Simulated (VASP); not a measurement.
Crystal: PdPt.

```xyz
2
Lattice="1.3834 0.7987 4.5604 -1.3834 0.7987 4.5604 0.0000 -1.5974 4.5604" Properties=species:S:1:pos:R:3 pbc="T T T"
Pt    0.0000    0.0000    6.8406
Pd    0.0000    0.0000    0.0000
```

The cell comes from a database or a generator and needn't be the stable form of this composition.

```yaml
Program: VASP 6.6.1
Task: relaxation of cell and atoms
Functional: PBE
Potentials_or_basis: VASP PAW PBE potentials, release 64 (Pt, Pd)
Cutoff: 600 eV
k_mesh: 11 × 11 × 11
Occupations: fermi-dirac, width 0.05 eV
Spin: no spin polarisation
```

At the start: pressure 4.0 GPa; volume 15.12 Å³/atom.

Q: How do energy, volume and symmetry change on relaxing?

A: Over 9 steps the energy falls by 3.6 meV/atom and the volume is 15.39 Å³/atom (+1.8 %); space group R-3m (No. 166, to 0.05 Å).

Step by step:
```csv
step,energy change (eV),largest force (eV/Å),pressure (GPa),volume (Å³)
1,0.0000,0.0000,3.95,30.23
2,0.0173,0.0000,-6.76,31.89
3,-0.0069,0.0000,-0.11,30.80
4,-0.0069,0.0000,-0.04,30.79
5,-0.0072,0.0000,0.02,30.77
6,-0.0073,0.0000,0.06,30.77
7,-0.0073,0.0000,0.06,30.77
8,-0.0073,0.0000,-0.09,30.79
9,-0.0073,0.0000,0.01,30.77
```

Final structure:
```
Pt Pd
1.0
     1.39531    0.80558    4.56291
    -1.39531    0.80558    4.56291
     0.00000   -1.61116    4.56291
Pt Pd
1 1
Cartesian
  0.0000 0.0000 6.8444
  0.0000 0.0000 0.0000
```

The PBE cell relaxation behind this (2 atoms in its input) took 14 min (wall time) on one MPI rank of Intel Xeon Platinum 8488C (Sapphire Rapids). The command was `mpirun -np 1 vasp_std > vasp.out`. The host was shared with other jobs, which can slow a run.
